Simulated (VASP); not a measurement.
# InBi (I-4m2) in VASP: single point with PBEsol

Aim: the single point of InBi with PBEsol.

All numbers are computed with VASP 6.6.1; they aren't measurements. Logs are shortened: lines on timing, memory, paths and dates and some standing lists are left out, and cuts for length are marked.

### 1 The cell of the first run

Symmetry: I-4m2, No. 119, tetragonal system. Conventional cell: a = 4.929 Å, b = 4.929 Å, c = 6.767 Å, α = 90.00°, β = 90.00°, γ = 90.00°. In (site symmetry -4m2) has 4 Bi at 2.99 Å within 3.9 Å. Bi (site symmetry -4m2) has 4 In at 2.99 Å within 3.9 Å.

### 2 Single point, PBEsol (strain +0.030 along x and y, +0.000 along z)

Input file INCAR:

```
  PREC = Accurate
  ENCUT = 500
  EDIFF = 1E-6
  ISMEAR = 0
  SIGMA = 0.15
  LREAL = F
  LASPH = T
  NELM = 120
  ALGO = Normal
  ISIF = 2
  LWAVE = F
  LCHARG = F
  GGA = PS
  NBANDS = 21
  GGA_COMPAT = F
```

Input file KPOINTS:

```
Automatic mesh
0
Gamma
  12 12 12
```

Input file POSCAR:

```
InBi
1.0
    0.0000000000      3.4850444593      3.3835383100
    3.4850444593      0.0000000000      3.3835383100
    3.4850444593      3.4850444593      0.0000000000
In Bi
1 1
Direct
    0.0000000000      0.0000000000      0.0000000000
    0.2500000000      0.2500000000      0.2500000000
```

Potentials or basis: VASP PAW PBE potentials, release 64 (In_d, Bi_d).

Command:

```console
cat potpaw_PBE.64/In_d/POTCAR potpaw_PBE.64/Bi_d/POTCAR > POTCAR
mpirun -np 1 vasp_std > vasp.out
```

OUTCAR:

```text
PREC = Accurate
   ENCUT = 500
   EDIFF = 1E-6
   ISMEAR = 0
   LREAL = F
   LASPH = T
   NELM = 120
   ISIF = 2
   GGA = PS

 ion  position               nearest neighbor table
   1  0.000  0.000  0.000-   2 2.99   2 2.99   2 2.99   2 2.99
   2  0.250  0.250  0.250-   1 2.99   1 2.99   1 2.99   1 2.99

  LATTYP: Found a body centered tetragonal cell.
 ALAT       =     4.9285971398
 C/A-ratio  =     1.3730228761

  Lattice vectors:

 A1 = (   0.0000000000,  -3.4850444593,  -3.3835383100)
 A2 = (   0.0000000000,   3.4850444593,  -3.3835383100)
 A3 = (   3.4850444593,   0.0000000000,   3.3835383100)

Analysis of symmetry for initial positions (statically):
=====================================================================
 Subroutine PRICEL returns:
 Original cell was already a primitive cell.

 Routine SETGRP: Setting up the symmetry group for a
 body centered tetragonal supercell.

 Subroutine GETGRP returns: Found  8 space group operations
 (whereof  8 operations were pure point group operations)
 out of a pool of 16 trial point group operations.

The static configuration has the point symmetry D_2d.

Analysis of symmetry for dynamics (positions and initial velocities):
=====================================================================
 Subroutine PRICEL returns:
 Original cell was already a primitive cell.

 Routine SETGRP: Setting up the symmetry group for a
 body centered tetragonal supercell.

 Subroutine GETGRP returns: Found  8 space group operations
 (whereof  8 operations were pure point group operations)
 out of a pool of 16 trial point group operations.

The dynamic configuration has the point symmetry D_2d.

 Subroutine INISYM returns: Found  8 space group operations
 (whereof  8 operations are pure point group operations),
 and found     1 'primitive' translations

----------------------------------------------------------------------------------------

                                     Primitive cell

  volume of cell :      82.1898

  direct lattice vectors                    reciprocal lattice vectors
     0.000000000  3.485044459  3.383538310    -0.143470193  0.143470193  0.147774298
     3.485044459  0.000000000  3.383538310     0.143470193 -0.143470193  0.147774298
     3.485044459  3.485044459  0.000000000     0.143470193  0.143470193 -0.147774298

  length of vectors
     4.857351787  4.857351787  4.928597140     0.251007242  0.251007242  0.251007242

  position of ions in fractional coordinates (direct lattice)
     0.000000000  0.000000000  0.000000000
     0.250000000  0.250000000  0.250000000

  ion indices of the primitive-cell ions
   primitive index   ion index
                 1           1
                 2           2

----------------------------------------------------------------------------------------

 KPOINTS: Automatic mesh

Automatic generation of k-mesh.
 Grid dimensions read from file:
 generate k-points for:   12   12   12

 Generating k-lattice:

  Cartesian coordinates                     Fractional coordinates (reciprocal lattice)
    -0.011955849  0.011955849  0.012314525     0.083333333  0.000000000  0.000000000
     0.011955849 -0.011955849  0.012314525     0.000000000  0.083333333  0.000000000
     0.011955849  0.011955849 -0.012314525     0.000000000  0.000000000  0.083333333

  Length of vectors
     0.020917270  0.020917270  0.020917270

  Shift w.r.t. Gamma in fractional coordinates (k-lattice)
     0.000000000  0.000000000  0.000000000

 Subroutine IBZKPT returns following result:
 ===========================================

 Found    163 irreducible k-points:

 Following reciprocal coordinates:
            Coordinates               Weight
  0.000000  0.000000  0.000000      1.000000
  0.083333  0.000000  0.000000      8.000000
  0.166667  0.000000  0.000000      8.000000
  0.250000 -0.000000  0.000000      8.000000
  0.333333  0.000000  0.000000      8.000000
  0.416667  0.000000  0.000000      8.000000
[... 16 lines left out ...]
  0.500000  0.166667  0.000000      8.000000
 -0.416667  0.166667  0.000000      8.000000
 [... further k-points ...]
   k-points           NKPTS =    163   k-points in BZ     NKDIM =    163   number of bands    NBANDS=     21
   number of dos      NEDOS =    301   number of ions     NIONS =      2
   total plane-waves  NPLWV =  46656
   dimension x,y,z NGX =    36 NGY =   36 NGZ =   36
   dimension x,y,z NGXF=    72 NGYF=   72 NGZF=   72
   ions per type =               1   1
   NGX,Y,Z   is equivalent  to a cutoff of  12.32, 12.32, 12.14 a.u.
   NGXF,Y,Z  is equivalent  to a cutoff of  24.64, 24.64, 24.29 a.u.
 SYSTEM =  unknown system
   PREC   = accura    normal or accurate (medium, high low for compatibility)
   ISTART =      0    job   : 0-new  1-cont  2-samecut
   ICHARG =      2    charge: 1-file 2-atom 10-const
   ISPIN  =      1    spin polarized calculation?
   LNONCOLLINEAR =      F non collinear calculations
   LSORBIT =      F    spin-orbit coupling
   LASPH  =      T    aspherical Exc in radial PAW
   ENCUT  =  500.0 eV  36.75 Ry    6.06 a.u.   8.86  8.86  8.99*2*pi/ulx,y,z
   NELM   =    120;   NELMIN=  2; NELMDL= -5     # of ELM steps
   EDIFF  = 0.1E-05   stopping-criterion for ELM
   LREAL  =      F    real-space projection
   EDIFFG = 0.1E-04   stopping-criterion for IOM
   NSW    =      0    number of steps for IOM
   IBRION =     -1    ionic relax: 0-MD 1-quasi-New 2-CG
   NFREE  =      0    steps in history (QN), initial steepest desc. (CG)
   ISIF   =      2    stress and relaxation
   ISYM   =      2    0-nonsym 1-usesym 2-fastsym
   POTIM  = 0.5000    time-step for ionic-motion
   TEBEG  =    0.0;   TEEND  =   0.0 temperature during run
   PSTRESS=    0.0 pullay stress
   NELECT =      28.0000    total number of electrons
   NUPDOWN=      -1.0000    fix difference up-down
   EMIN   =  10.00;   EMAX   =-10.00  energy-range for DOS
   EFERMI =   0.00;   METHOD = LEGACY
   ISMEAR =     0;   SIGMA  =   0.15  broadening in eV -4-tet -1-fermi 0-gaus
   EFERMI_NEDOS =   21; number of points for ismear=-14 and -15
   IALGO  =     38    algorithm
   IMIX   =      4    mixing-type and parameters
     AMIX     =   0.40;   BMIX     =  1.00
     AMIX_MAG =   1.60;   BMIX_MAG =  1.00
  volume/ion in A,a.u.               =      41.09       277.32
  Fermi-wavevector in a.u.,A,eV,Ry     =   1.143374  2.160663 17.786948  1.307304
  Thomas-Fermi vector in A             =   2.280069
   LORBIT       =      0    0 simple, 1 ext, 2 COOP (PROOUT), +10 PAW based schemes
   GGA     = PS    functional components
   LHFCALC =     F    Hartree Fock is set to
   AEXX    =    0.0000 exact exchange contribution
   IVDW    =     0    specifies the selected vdW correction
   LEPSILON=     F    determine dielectric tensor
   LRPA    =     F    only Hartree local field effects (RPA)
 non-spin polarized calculation
 Gauss-broadening in eV      SIGMA  =   0.15
  energy-cutoff  :      500.00
  volume of cell :       82.19
 maximum number of plane-waves:      2110
   NGX = 17   NGY = 17   NGZ = 17

 number of electron      28.0000001 magnetization

 Free energy of the ion-electron system (eV)
  ---------------------------------------------------
  ext. energy  EPLUGINS =         0.00000000
  ---------------------------------------------------
  free energy    TOTEN  =        -7.13500544 eV

  energy without entropy =       -7.13205731  energy(sigma->0) =       -7.13353137

 E-fermi :   3.7297     XC(G=0):  -8.4034

 val. band max:        3.6999477739   @ k =   0.3333   0.0000   0.0000
 cond. band min:       3.7342576673   @ k =  -0.0833  -0.0000   0.0833
 fundamental gap:      0.0343098934
 Fermi energy:         3.7297041276

 k-point     1 :       0.0000    0.0000    0.0000
  band No.  band energies     occupation
      1     -18.5313      2.00000
      2     -18.5306      2.00000
      3     -18.5306      2.00000
      4     -18.5101      2.00000
      5     -18.5099      2.00000
      6     -10.6690      2.00000
[... 13 lines left out ...]
     20      11.7376      0.00000
     21      11.8483      0.00000

 k-point     2 :       0.0833    0.0000    0.0000
  band No.  band energies     occupation
      1     -18.5312      2.00000
      2     -18.5306      2.00000
      3     -18.5305      2.00000
      4     -18.5100      2.00000
      5     -18.5098      2.00000
      6     -10.6715      2.00000
[... 13 lines left out ...]
     20      11.1593      0.00000
     21      11.3664      0.00000

 k-point     3 :       0.1667    0.0000    0.0000
  band No.  band energies     occupation
      1     -18.5311      2.00000
      2     -18.5304      2.00000
      3     -18.5301      2.00000
      4     -18.5097      2.00000
      5     -18.5097      2.00000
      6     -10.6802      2.00000
[... 13 lines left out ...]
     20      10.8032      0.00000
     21      10.9844      0.00000

 k-point     4 :       0.2500   -0.0000    0.0000
  band No.  band energies     occupation
      1     -18.5310      2.00000
      2     -18.5300      2.00000
      3     -18.5296      2.00000
      4     -18.5094      2.00000
      5     -18.5093      2.00000
      6     -10.6925      2.00000
[... 13 lines left out ...]
     20      10.8098      0.00000
     21      10.9288      0.00000

 k-point     5 :       0.3333    0.0000    0.0000
  band No.  band energies     occupation
      1     -18.5309      2.00000
      2     -18.5297      2.00000
      3     -18.5291      2.00000
      4     -18.5092      2.00000
      5     -18.5090      2.00000
      6     -10.7046      2.00000
[... 13 lines left out ...]
     20      11.2115      0.00000
     21      11.2120      0.00000

 k-point     6 :       0.4167    0.0000    0.0000
  band No.  band energies     occupation
      1     -18.5309      2.00000
      2     -18.5294      2.00000
      3     -18.5288      2.00000
      4     -18.5091      2.00000
      5     -18.5086      2.00000
      6     -10.7133      2.00000
[... 13 lines left out ...]
     20      11.7943      0.00000
     21      11.8904      0.00000

 k-point     7 :       0.5000   -0.0000    0.0000
  band No.  band energies     occupation
      1     -18.5309      2.00000
      2     -18.5293      2.00000
      3     -18.5287      2.00000
      4     -18.5090      2.00000
      5     -18.5085      2.00000
      6     -10.7165      2.00000
[... 13 lines left out ...]
     20      12.0090      0.00000
     21      12.2814      0.00000
[... 291 lines left out ...]
      1     -18.5322      2.00000
      2     -18.5290      2.00000
      3     -18.5290      2.00000
      4     -18.5102      2.00000
      5     -18.5086      2.00000
      6     -10.6956      2.00000
[... 13 lines left out ...]
     20      10.9739      0.00000
     21      11.9339      0.00000

 k-point    21 :       0.3333    0.1667    0.0000
  band No.  band energies     occupation
      1     -18.5321      2.00000
      2     -18.5287      2.00000
      3     -18.5285      2.00000
      4     -18.5101      2.00000
      5     -18.5082      2.00000
      6     -10.7072      2.00000
[... 13 lines left out ...]
     20      11.3955      0.00000
     21      12.1044      0.00000

 k-point    22 :       0.4167    0.1667    0.0000
  band No.  band energies     occupation
      1     -18.5318      2.00000
      2     -18.5287      2.00000
      3     -18.5281      2.00000
      4     -18.5098      2.00000
      5     -18.5079      2.00000
      6     -10.7169      2.00000
[... 13 lines left out ...]
     20      11.7168      0.00000
     21      12.5545      0.00000

 k-point    23 :       0.5000    0.1667    0.0000
  band No.  band energies     occupation
      1     -18.5314      2.00000
      2     -18.5288      2.00000
      3     -18.5280      2.00000
      4     -18.5095      2.00000
      5     -18.5079      2.00000
      6     -10.7224      2.00000
[... 13 lines left out ...]
     20      11.8158      0.00000
     21      12.4865      0.00000

 k-point    24 :      -0.4167    0.1667    0.0000
  band No.  band energies     occupation
      1     -18.5309      2.00000
      2     -18.5292      2.00000
      3     -18.5282      2.00000
      4     -18.5092      2.00000
      5     -18.5082      2.00000
      6     -10.7227      2.00000
[... 13 lines left out ...]
     20      11.5465      0.00000
     21      11.6219      0.00000

 [... further k-points ...]

------------------------ aborting loop because EDIFF is reached ----------------------------------------

  FORCE on cell =-STRESS in cart. coord.  units (eV):
  Direction    XX          YY          ZZ          XY          YZ          ZX
  --------------------------------------------------------------------------------------
  -------------------------------------------------------------------------------------
  Total       -1.3155779     -1.3155779     -1.0436806      0.0000000     -0.0000000     -0.0000000
  in kB      -25.6453963    -25.6453963    -20.3451297      0.0000000     -0.0000000     -0.0000000
  external PRESSURE =     -23.8786408 kB  Pullay stress =       0.0000000 kB

 VOLUME and BASIS-vectors are now :
 -----------------------------------------------------------------------------
  energy-cutoff  :      500.00
  volume of cell :       82.19
      direct lattice vectors                 reciprocal lattice vectors
     0.000000000  3.485044459  3.383538310    -0.143470193  0.143470193  0.147774298
     3.485044459  0.000000000  3.383538310     0.143470193 -0.143470193  0.147774298
     3.485044459  3.485044459  0.000000000     0.143470193  0.143470193 -0.147774298

 POSITION                                       TOTAL-FORCE (eV/Angst)
 -----------------------------------------------------------------------------------
      0.00000      0.00000      0.00000         0.000000      0.000000      0.000000
      1.74252      1.74252      1.69177        -0.000000     -0.000000      0.000000
 -----------------------------------------------------------------------------------
    total drift:                               -0.000000     -0.000000      0.000000

  FREE ENERGIE OF THE ION-ELECTRON SYSTEM (eV)
  ---------------------------------------------------
  free  energy   TOTEN  =        -7.1350054362 eV

  energy  without entropy=       -7.1320573058  energy(sigma->0) =       -7.13353137
```

Run time: 2.6 min. Hardware: 1 thread of Intel Xeon (Emerald Rapids), shared host; peak memory 0.4 GiB.

Results:

| Item | Value |
| --- | --- |
| Free energy | -7.1350 eV |
| Pressure | -2.4 GPa |
| Band gap on the k mesh | zero (bands 14 and 15 overlap by 0.23 eV) |

Caveat: the cell differs from its parent crystal (strain +0.030 along x and y, +0.000 along z); the PAW data sets were made with another functional, which shifts forces and pressure a little; spin-orbit coupling is left out, which moves the levels of the heavy elements.

The gap in the log of VASP goes by the Fermi energy; the results here count the filled bands.